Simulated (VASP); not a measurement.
# A VASP study of La2O3 (rev-vdW-DF2): structure first, properties next

How well does rev-vdW-DF2 reproduce what experiment finds for La2O3? The cell is relaxed first, and properties follow on it. The steps: relaxing cell and atoms (rev-vdW-DF2), single point with fields (rev-vdW-DF2), bands along the symmetry lines (rev-vdW-DF2), density of states (rev-vdW-DF2), core levels (rev-vdW-DF2), vibrations at Γ (rev-vdW-DF2), volume scan with rev-vdW-DF2, fit for rev-vdW-DF2 and total energy, forces and stress (rev-vdW-DF2), changed input. The start is a computed cell from the Materials Project.

Calculated with VASP 6.6.1; rev-vdW-DF2; plane waves and PAW (La, O).

Experimental background.

“Electronic Percolation Threshold of Self-Standing Ag-LaCoO3 Porous Electrodes for Practical Applications” (2019, pmc:6696329) reports for La2O3, P-3m1 lanthanum oxide, by powder XRD (commercial precursor powder): lattice constant a 0.3937 nm [mixed-phase precursor powder, partly converted to La(OH)3; paper miscalls the phase …]; lattice constant c 0.6132 nm [mixed-phase precursor powder, partly converted to La(OH)3; paper miscalls the phase …].

This is a report of a sequence of runs, with most program output left out.

### Step 1. The starting structure

Before any relaxation, the start is as follows. It takes space group P-3m1 (No. 164, trigonal). The conventional cell has a = 3.931 Å, b = 3.931 Å, c = 6.112 Å, α = 90.00°, β = 90.00°, γ = 120.00°. La has 7 O at 2.36 to 2.72 Å nearest. O has 4 La at 2.36 to 2.44 Å nearest. Nearest to O lie 6 La at 2.72 Å. Farther neighbours and most contacts between anions are not listed.

Coordinates:

```cif
data_structure
_symmetry_space_group_name_H-M 'P 1'
_symmetry_Int_Tables_number 1
_cell_length_a 3.9308
_cell_length_b 3.9308
_cell_length_c 6.1120
_cell_angle_alpha 90.000
_cell_angle_beta 90.000
_cell_angle_gamma 120.000
_cell_volume 81.78
loop_
_atom_site_label
_atom_site_type_symbol
_atom_site_fract_x
_atom_site_fract_y
_atom_site_fract_z
_atom_site_occupancy
La1 La 0.66667 0.33333 0.75376 1
La2 La 0.33333 0.66667 0.24624 1
O3 O 0.66667 0.33333 0.35411 1
O4 O 0.33333 0.66667 0.64589 1
O5 O 0.00000 0.00000 0.00000 1
```

### Step 2. Relaxing cell and atoms (rev-vdW-DF2)

The start need not lie at this functional's minimum. ISIF = 3 frees volume, shape and positions, and EDIFFG sets the threshold on forces and stress at which the search stops. rev-vdW-DF2 revises the exchange of vdW-DF2 for solids. LUSE_VDW switches on a nonlocal correlation term for dispersion.

File INCAR:

```
SYSTEM = La2O3
PREC = Accurate
ENCUT = 520
EDIFF = 1E-06
NELM = 100
ISMEAR = 0
SIGMA = 0.05
LREAL = .FALSE.
ALGO = Normal
GGA = MK
AGGAC = 0
LUSE_VDW = .TRUE.
PARAM1 = 0.1234
PARAM2 = 0.711357
ZAB_VDW = -1.8867
LASPH = .TRUE.
NBANDS = 26
LORBIT = 11
LWAVE = .FALSE.
LCHARG = .FALSE.
KPAR = 4
IBRION = 2
NSW = 60
ISIF = 3
EDIFFG = -0.01
```

File POSCAR:

```
La2O3
1.0
    3.9307778780      0.0000000000      0.0000000000
   -1.9653889390      3.4041534990      0.0000000000
    0.0000000000      0.0000000000      6.1119535200
La O
2 3
Direct
    0.6666666700      0.3333333300      0.7537643200
    0.3333333300      0.6666666700      0.2462356800
    0.6666666700      0.3333333300      0.3541093500
    0.3333333300      0.6666666700      0.6458906500
    0.0000000000      0.0000000000      0.0000000000
```

File KPOINTS:

```
Automatic mesh
0
Gamma
7 7 4
0 0 0
```

The projector-augmented-wave data sets are La and O (PBE family, release 64).

Launch:

```bash
$ mpirun -np 4 vasp_std
```

Wall time 7.4 min (4 MPI ranks of Intel Xeon Platinum 8559C (Emerald Rapids), shared host); peak memory 1.9 GiB.

The gap is read on the k-mesh alone, so it is an upper bound where the band edges lie off the mesh. The PAW data sets were made with PBE, which is usual practice but a small mismatch for other functionals. The run keeps the 12 symmetry operations of its start, so it cannot find a distortion of lower symmetry.

Step by step:

```
step  energy less that of the first step (eV)  largest force (eV/Å)  pressure (GPa)  volume (Å³)
   1                                   0.0000                0.0646           -0.34        81.78
   2                                  -0.0004                0.0382            0.27        81.37
   3                                  -0.0005                0.0457            0.10        81.49
   4                                  -0.0006                0.0166           -0.05        81.51
   5                                  -0.0006                0.0143           -0.02        81.51
   6                                  -0.0006                0.0108            0.00        81.50
   7                                  -0.0006                0.0011            0.05        81.45
```

```
conventional cell, symmetrised  before  after  change
                         a (Å)   3.931  3.928  -0.1 %
                         b (Å)   3.931  3.928  -0.1 %
                         c (Å)   6.112  6.096  -0.3 %
              volume (Å³/atom)   16.36  16.29  -0.4 %
```

Final coordinates:

```xyz
5
Lattice="3.9280 0.0000 0.0000 -1.9640 3.4018 0.0000 0.0000 0.0000 6.0958" Properties=species:S:1:pos:R:3 pbc="T T T"
La    1.9640    1.1339    4.6000
La    0.0000    2.2679    1.4958
O     1.9640    1.1339    2.1559
O     0.0000    2.2679    3.9398
O     0.0000    0.0000    0.0000
```

This step gave:

| Property | Result |
| --- | --- |
| electrons | 40 |
| bands | 26 |
| irreducible k-points | 28 |
| symmetry operations | 12 |
| free energy (TOTEN) | -34.35 eV |
| Fermi energy | 6.068 eV |
| pressure | 0.05140 GPa |
| metallic | no |
| valence top at k | 0.4286, 0, 0.5 |
| conduction bottom at k | 0.2857, 0.2857, 0 |
| least direct gap at k | 0.2857, 0.2857, 0 |
| SCF cycles over all ionic steps | 48 |
| gap on the k-mesh | 3.882 eV |
| least direct gap on the k-mesh | 4.036 eV |

It ends with a largest force of 0.001 eV/Å and a pressure of 0.05 GPa.

### Step 3. Single point with fields (rev-vdW-DF2)

The relaxed cell gets a fresh self-consistent run, on a basis set for its own volume, to fix the density and to check the remaining stress.

INCAR, as its differences from that of step 2:

```diff
@@ -19,7 +19,5 @@
 LWAVE = .FALSE.
-LCHARG = .FALSE.
-KPAR = 4
-IBRION = 2
-NSW = 60
-ISIF = 3
-EDIFFG = -0.01
+LCHARG = .TRUE.
+ISIF = 2
+LELF = .TRUE.
+LVHAR = .TRUE.
```

File POSCAR:

```
La2O3
1.0
    3.9280473775      0.0000000000      0.0000000000
   -1.9640236888      3.4017888162      0.0000000000
    0.0000000000      0.0000000000      6.0957531635
La O
2 3
Direct
    0.6666666700      0.3333333300      0.7546212379
    0.3333333300      0.6666666700      0.2453787621
    0.6666666700      0.3333333300      0.3536788706
    0.3333333300      0.6666666700      0.6463211294
    0.0000000000      0.0000000000      0.0000000000
```

KPOINTS is that of step 2.

Launch:

```bash
$ mpirun -np 4 vasp_std
```

Wall time 46 s (4 MPI ranks); peak memory 1.1 GiB; 3 min of CPU time.

Numbers from this step:

* SCF cycles: 15
* bands: 28
* Fermi energy: 6.132 eV
* pressure: 0.02556 GPa

Valence electrons inside each PAW sphere by angular momentum. Sphere charges, by row:

```
atom  s (e)  p (e)  d (e)  f (e)  tot (e)
 La1   2.01  5.694   0.64  0.244    8.588
 La2   2.01  5.694   0.64  0.244    8.588
  O3  1.564  3.463      0      0    5.027
  O4  1.564  3.463      0      0    5.027
  O5   1.55   3.38      0      0     4.93
```

ELF in the ac plane at fractional y = 0.333, with atoms of La and O within 0.2 Å of it. It is the smooth field of the valence electrons, not physical close to the nuclei.

Ten even steps from '0' (0.03) to '9' (0.86), each cell a mean:
```
23442002455310
12321027899741
00000269999983
00000389978996
10000499735997
11221489856996
12431279999984
13542148999852
13541013455310
01221001222100
00000025677631
00000258999973
00110269867984
12431269856983
14653148988962
25763127899841
24553114677510
12221001243100
01110000000000
12221000000000
23433100000001
```
Columns run along a (3.9 Å), rows up along c (6.1 Å). Atoms in or near the plane, at fractional coordinates: La at (0.67, 0.75), O at (0.67, 0.35).

Valence density in the ac plane at fractional y = 0.333, with atoms of La and O within 0.2 Å of it. It is the smooth field of the valence electrons, not physical close to the nuclei.

Ten steps, logarithmic in the rise over the least value, from '_' (0.0 e/Å³) to '@' (7.2 e/Å³), each cell a mean:
```
..::::::......::------::....
............::==++++++==--::
..........::==**********++--
::..__....--++**********++==
::......::==++**++::==****==
::::....::==++****==++****==
::::::::::--++**********++==
::::::::::::--++******++==::
............::--======--::..
____....____..::------::....
__________..::--==++++==::..
..________..--++##%%##**==::
..........::==**%%@@@@##++--
::::::::::::==##@@@@@@%%++--
::----------==**%%@@%%##==--
----====--::--==++****++--::
::--------::::::--==----::..
::::----::..................
..::::::::..________________
..::::::....________________
..::::::....______________..
```
Columns run along a (3.9 Å), rows up along c (6.1 Å). Atoms in or near the plane, at fractional coordinates: La at (0.67, 0.75), O at (0.67, 0.35).

Electrostatic potential energy in the ac plane at fractional y = 0.333, with atoms of La and O within 0.2 Å of it. With pseudopotentials it is smooth inside the atoms' cores, unlike the true potential.

Ten even steps from '_' (-90 eV) to '@' (4 eV), each cell a mean:
```
@@@@@@@@@@@@@@@@%%%%%%@@@@@@
@@@@@@@@@@@@@@%%######%%%%@@
@@@@@@@@@@@@%%**==::--++##%%
@@@@@@@@@@%%##--..____::**%%
@@@@@@@@@@%%**::________++##
@@@@@@@@@@%%**::______..++%%
@@@@@@@@@@@@##==::__..--**%%
@@@@@@@@@@@@%%##++==++**%%@@
@@@@@@@@@@@@@@%%%%%%%%%%@@@@
@@@@@@@@@@@@@@@@@@@@@@@@@@@@
@@@@@@@@@@@@@@@@@@@@@@@@@@@@
@@@@@@@@@@@@@@@@##**##@@@@@@
@@@@@@@@@@@@@@%%++====##@@@@
@@@@@@@@@@@@@@##======**@@@@
@@%%%%%%@@@@@@%%**==++%%@@@@
@@%%%%%%%%@@@@@@@@%%@@@@@@@@
@@%%%%%%@@@@@@@@@@@@@@@@@@@@
@@@@@@@@@@@@@@@@@@@@@@@@@@@@
@@@@@@@@@@@@@@@@@@@@@@@@@@@@
@@@@@@@@@@@@@@@@@@@@@@@@@@@@
@@@@@@@@@@@@@@@@@@@@@@@@@@@@
```
Columns run along a (3.9 Å; values clipped at the 3rd and 97th percentile), rows up along c (6.1 Å). Atoms in or near the plane, at fractional coordinates: La at (0.67, 0.75), O at (0.67, 0.35).

In this run the pressure is 0.03 GPa, small enough to go on.

### Step 4. Bands along the symmetry lines (rev-vdW-DF2)

The mesh alone shows little of the dispersion and can miss band extrema, so KPOINTS_OPT adds a path through the symmetry points after the self-consistent cycle.

INCAR, as its differences from that of step 3:

```diff
@@ -16,8 +16,6 @@
 LASPH = .TRUE.
-NBANDS = 26
+NBANDS = 35
 LORBIT = 11
 LWAVE = .FALSE.
-LCHARG = .TRUE.
-ISIF = 2
-LELF = .TRUE.
-LVHAR = .TRUE.
+LCHARG = .FALSE.
+KPAR = 4
```

POSCAR is that of step 3.

KPOINTS is that of step 3.

File KPOINTS_OPT:

```
Line mode
16
Line-mode
Reciprocal
  0.00000000   0.00000000   0.00000000 GAMMA
  0.50000000   0.00000000   0.00000000 M

  0.50000000   0.00000000   0.00000000 M
  0.33333333   0.33333333   0.00000000 K

  0.33333333   0.33333333   0.00000000 K
  0.00000000   0.00000000   0.00000000 GAMMA

  0.00000000   0.00000000   0.00000000 GAMMA
  0.00000000   0.00000000   0.50000000 A

  0.00000000   0.00000000   0.50000000 A
  0.50000000   0.00000000   0.50000000 L

  0.50000000   0.00000000   0.50000000 L
  0.33333333   0.33333333   0.50000000 H

  0.33333333   0.33333333   0.50000000 H
  0.00000000   0.00000000   0.50000000 A

  0.50000000   0.00000000   0.50000000 L
  0.50000000   0.00000000   0.00000000 M

  0.33333333   0.33333333   0.00000000 K
  0.33333333   0.33333333   0.50000000 H
```

Launch:

```bash
$ mpirun -np 4 vasp_std
```

It took 3 min on 4 MPI ranks; peak memory 1.9 GiB.

Spin-orbit coupling is off here; with elements this heavy it splits and shifts levels by tenths of an eV or more.

This step gave:

```
bands                             : 35
Fermi energy                      : 6.170 eV
pressure                          : 0.01939 GPa
least gap on mesh and path        : 3.803 eV
least direct gap on mesh and path : 3.901 eV
valence top at k                  : 0.5, 0, 0.5
conduction bottom at k            : 0.3333, 0.3333, 0
least direct gap at k             : 0.3333, 0.3333, 0
```

Electronic bands along the path, in eV, zero at the valence-band top; v1 is the highest filled band, c1 the lowest empty one:

```
          point     v4     v3     v2     v1    c1    c2    c3    c4
              Γ  -1.67  -0.39  -0.39  -0.12  4.23  4.58  4.58  5.17
0.47 of the way  -0.98  -0.89  -0.39  -0.22  4.22  4.64  4.90  5.25
              M  -0.71  -0.63  -0.42  -0.29  3.83  4.67  5.16  5.18
0.53 of the way  -0.80  -0.69  -0.49  -0.29  3.87  4.60  4.97  5.06
              K  -0.82  -0.82  -0.79  -0.10  3.80  4.73  4.73  4.98
0.47 of the way  -0.93  -0.78  -0.54  -0.20  4.12  4.57  4.99  5.19
              Γ  -1.67  -0.39  -0.39  -0.12  4.23  4.58  4.58  5.17
0.53 of the way  -1.26  -0.45  -0.34  -0.34  4.41  4.65  4.65  5.15
              A  -0.99  -0.81  -0.29  -0.29  4.64  4.71  4.71  4.95
0.47 of the way  -1.32  -0.53  -0.33  -0.12  4.41  4.83  4.87  5.05
              L  -0.94  -0.71  -0.36   0.00  4.39  4.57  5.05  5.18
0.47 of the way  -0.88  -0.61  -0.18  -0.06  4.40  4.52  5.02  5.10
              H  -0.59  -0.28  -0.28  -0.21  4.20  4.82  4.92  4.92
0.53 of the way  -1.13  -0.56  -0.27  -0.11  4.47  4.71  4.92  5.08
              A  -0.99  -0.81  -0.29  -0.29  4.64  4.71  4.71  4.95
      jump to L  -0.94  -0.71  -0.36   0.00  4.39  4.57  5.05  5.18
0.47 of the way  -0.87  -0.55  -0.38  -0.18  4.09  4.68  5.10  5.20
              M  -0.71  -0.63  -0.42  -0.29  3.83  4.67  5.16  5.18
      jump to K  -0.82  -0.82  -0.79  -0.10  3.80  4.73  4.73  4.98
0.47 of the way  -0.71  -0.51  -0.51  -0.14  3.95  4.83  4.83  4.94
              H  -0.59  -0.28  -0.28  -0.21  4.20  4.82  4.92  4.92
```

Of the projections kept (La, O), the largest for each band there; the rest of the weight can lie on other orbitals:

```
point      v4      v3      v2      v1       c1       c2       c3       c4
    Γ  O 0.86  O 0.87  O 0.87  O 0.90  La 0.94  La 1.00  La 1.00  La 0.90
    M  O 0.84  O 0.82  O 0.83  O 0.87  La 0.83  La 0.98  La 1.00  La 0.94
    K  O 0.83  O 0.83  O 0.86  O 0.83  La 0.82  La 0.95  La 0.95  La 1.00
    Γ  O 0.86  O 0.87  O 0.87  O 0.90  La 0.94  La 1.00  La 1.00  La 0.90
    A  O 0.90  O 0.89  O 0.87  O 0.87  La 0.96  La 0.99  La 0.99  La 0.98
    L  O 0.84  O 0.86  O 0.83  O 0.90  La 0.91  La 0.87  La 1.00  La 0.99
```

The path lowers the gap by 0.08 eV against the mesh alone, so a band edge lies off the mesh.

### Step 5. Density of states (rev-vdW-DF2)

Here the states are counted by energy and projected on the atoms. The mesh is finer than in the run before.

INCAR, as its differences from that of step 4:

```diff
@@ -5,3 +5,3 @@
 NELM = 100
-ISMEAR = 0
+ISMEAR = -5
 SIGMA = 0.05
@@ -21 +21,2 @@
 KPAR = 4
+NEDOS = 2001
```

POSCAR is that of step 4.

File KPOINTS:

```
Automatic mesh
0
Gamma
10 10 6
0 0 0
```

Launch:

```bash
$ mpirun -np 4 vasp_std
```

Run time: 2.6 min. Hardware: 4 MPI ranks; peak memory 2.3 GiB; 11 min of CPU time.

Numbers from this step:

| Quantity | Value |
| --- | --- |
| irreducible k-points | 72 |
| Fermi energy | 5.878 eV |
| pressure | 0.01663 GPa |
| conduction bottom at k | 0.5, 0, 0 |
| least direct gap at k | 0.3, 0.3, 0 |
| gap on the k-mesh | 3.828 eV |
| least direct gap on the k-mesh | 3.969 eV |

The density of states has structure finer than the step of the table below, so its rows give means over 0.5 eV, whole bins alone (the curve runs from -12.0 to 5.31 eV). Peaks (eV: height): total -1.98: 9.93, -0.56: 13.8, -0.40: 12.1, 4.68: 10.2; O p -2.46: 4.22, -1.98: 5.11, -0.56: 8.31, -0.40: 7.42; La p -11.74: 3.18, -11.50: 3.57, -0.56: 0.504; O s -11.74: 1.14, -11.50: 1.32.

States under -12.0 eV and over 5.3 eV are left out. Density of states against energy, zero at the valence-band top; means over each step; values in states/eV/cell:

```
energy (eV)    total     O p     La f     La p      O s
      -11.5     3.51  0.0132  0.00731     2.39    0.883
      -11.0  0.00350       0        0  0.00226  0.00104
      -10.5        0       0        0        0        0
      -10.0        0       0        0        0        0
       -9.5        0       0        0        0        0
       -9.0        0       0        0        0        0
       -8.5        0       0        0        0        0
       -8.0        0       0        0        0        0
       -7.5        0       0        0        0        0
       -7.0        0       0        0        0        0
       -6.5        0       0        0        0        0
       -6.0        0       0        0        0        0
       -5.5        0       0        0        0        0
       -5.0        0       0        0        0        0
       -4.5        0       0        0        0        0
       -4.0        0       0        0        0        0
       -3.5        0       0        0        0        0
       -3.0    0.213  0.0942  0.00201  0.00161   2.1e-4
       -2.5     4.21    2.04   0.0476   0.0795  0.00510
       -2.0     7.77    4.01    0.116    0.226  0.00831
       -1.5     6.35    3.50    0.157    0.211   0.0121
       -1.0     5.22    3.04    0.150    0.189  0.00711
       -0.5     8.99    5.49    0.334    0.347  0.00755
        0.0     3.31    2.14    0.118    0.135  0.00173
        0.5        0       0        0        0        0
        1.0        0       0        0        0        0
        1.5        0       0        0        0        0
        2.0        0       0        0        0        0
        2.5        0       0        0        0        0
        3.0        0       0        0        0        0
        3.5   7.8e-4  8.0e-5   1.4e-4        0        0
        4.0     2.14   0.193    0.607   0.0105  0.00290
        4.5     5.35   0.261     2.74   0.0317  0.00693
        5.0     10.0   0.158     8.00   0.0315   0.0102
```

The gap on this mesh is 3.83 eV. In the top eV of the valence band the largest shares in the PAW spheres are O p 62 %. The rest lies in smaller channels or between the spheres.

### Step 6. Core levels (rev-vdW-DF2)

Core levels shift with the potential at each site, so they tell like atoms on unlike sites apart.

INCAR, as its differences from that of step 5:

```diff
@@ -5,3 +5,3 @@
 NELM = 100
-ISMEAR = -5
+ISMEAR = 0
 SIGMA = 0.05
@@ -16,3 +16,3 @@
 LASPH = .TRUE.
-NBANDS = 35
+NBANDS = 26
 LORBIT = 11
@@ -21,2 +21,2 @@
 KPAR = 4
-NEDOS = 2001
+ICORELEVEL = 1
```

POSCAR is that of step 5.

File KPOINTS:

```
Automatic mesh
0
Gamma
7 7 4
0 0 0
```

Launch:

```bash
$ mpirun -np 4 vasp_std
```

Elapsed: 1.8 min, on 4 MPI ranks; peak memory 1.9 GiB; 6.9 min of CPU time.

These are scalar-relativistic Kohn-Sham levels of the ground state, with no core hole, so they are not binding energies.

Numbers from this step:

| Quantity | Value |
| --- | --- |
| bands | 26 |
| irreducible k-points | 28 |
| Fermi energy | 6.074 eV |
| pressure | 0.02215 GPa |
| valence top at k | 0.4286, 0, 0.5 |
| conduction bottom at k | 0.2857, 0.2857, 0 |
| least direct gap at k | 0.2857, 0.2857, 0 |
| gap on the k-mesh | 3.882 eV |
| least direct gap on the k-mesh | 4.036 eV |

Kohn-Sham core levels. Core levels, by row:

```
atom  shell  level below the valence-band top (eV)
 La1     1s                                  38731
 La1     2s                                   6156
 La1     2p                                   5516
 La1     3s                                   1308
 La1     3p                                   1104
 La1     3d                                  810.5
 La1     4s                                  255.8
 La1     4p                                  189.4
 La1     4d                                  93.37
 La2     1s                                  38731
 La2     2s                                   6156
 La2     2p                                   5516
 La2     3s                                   1308
 La2     3p                                   1104
 La2     3d                                  810.5
 La2     4s                                  255.8
 La2     4p                                  189.4
 La2     4d                                  93.37
  O3     1s                                    503
  O4     1s                                    503
  O5     1s                                  502.9
```

The O 1s level differs by about 0.1 eV between unlike sites.

(Part 1 of 2 ends here.)

[Lines on the potential files, build, host, timing and source positions are cut from VASP's logs without a mark.]

[Logs are printed without paths, hosts, clocks, repeated set-up lines and the standing remarks that a program may print on its own settings, such as how far it seeks lower states.]

[Hosts, paths, dates, database ids (printed as entryN), source tags and the programs' standing remarks are cut or masked in the printed files.]

[A measured line is paired with the nearest computed mode of its activity, which favours agreement.]

[In band tables of VASP the shares of atoms and orbitals are scaled to a sum of 1 inside the atoms' spheres.]
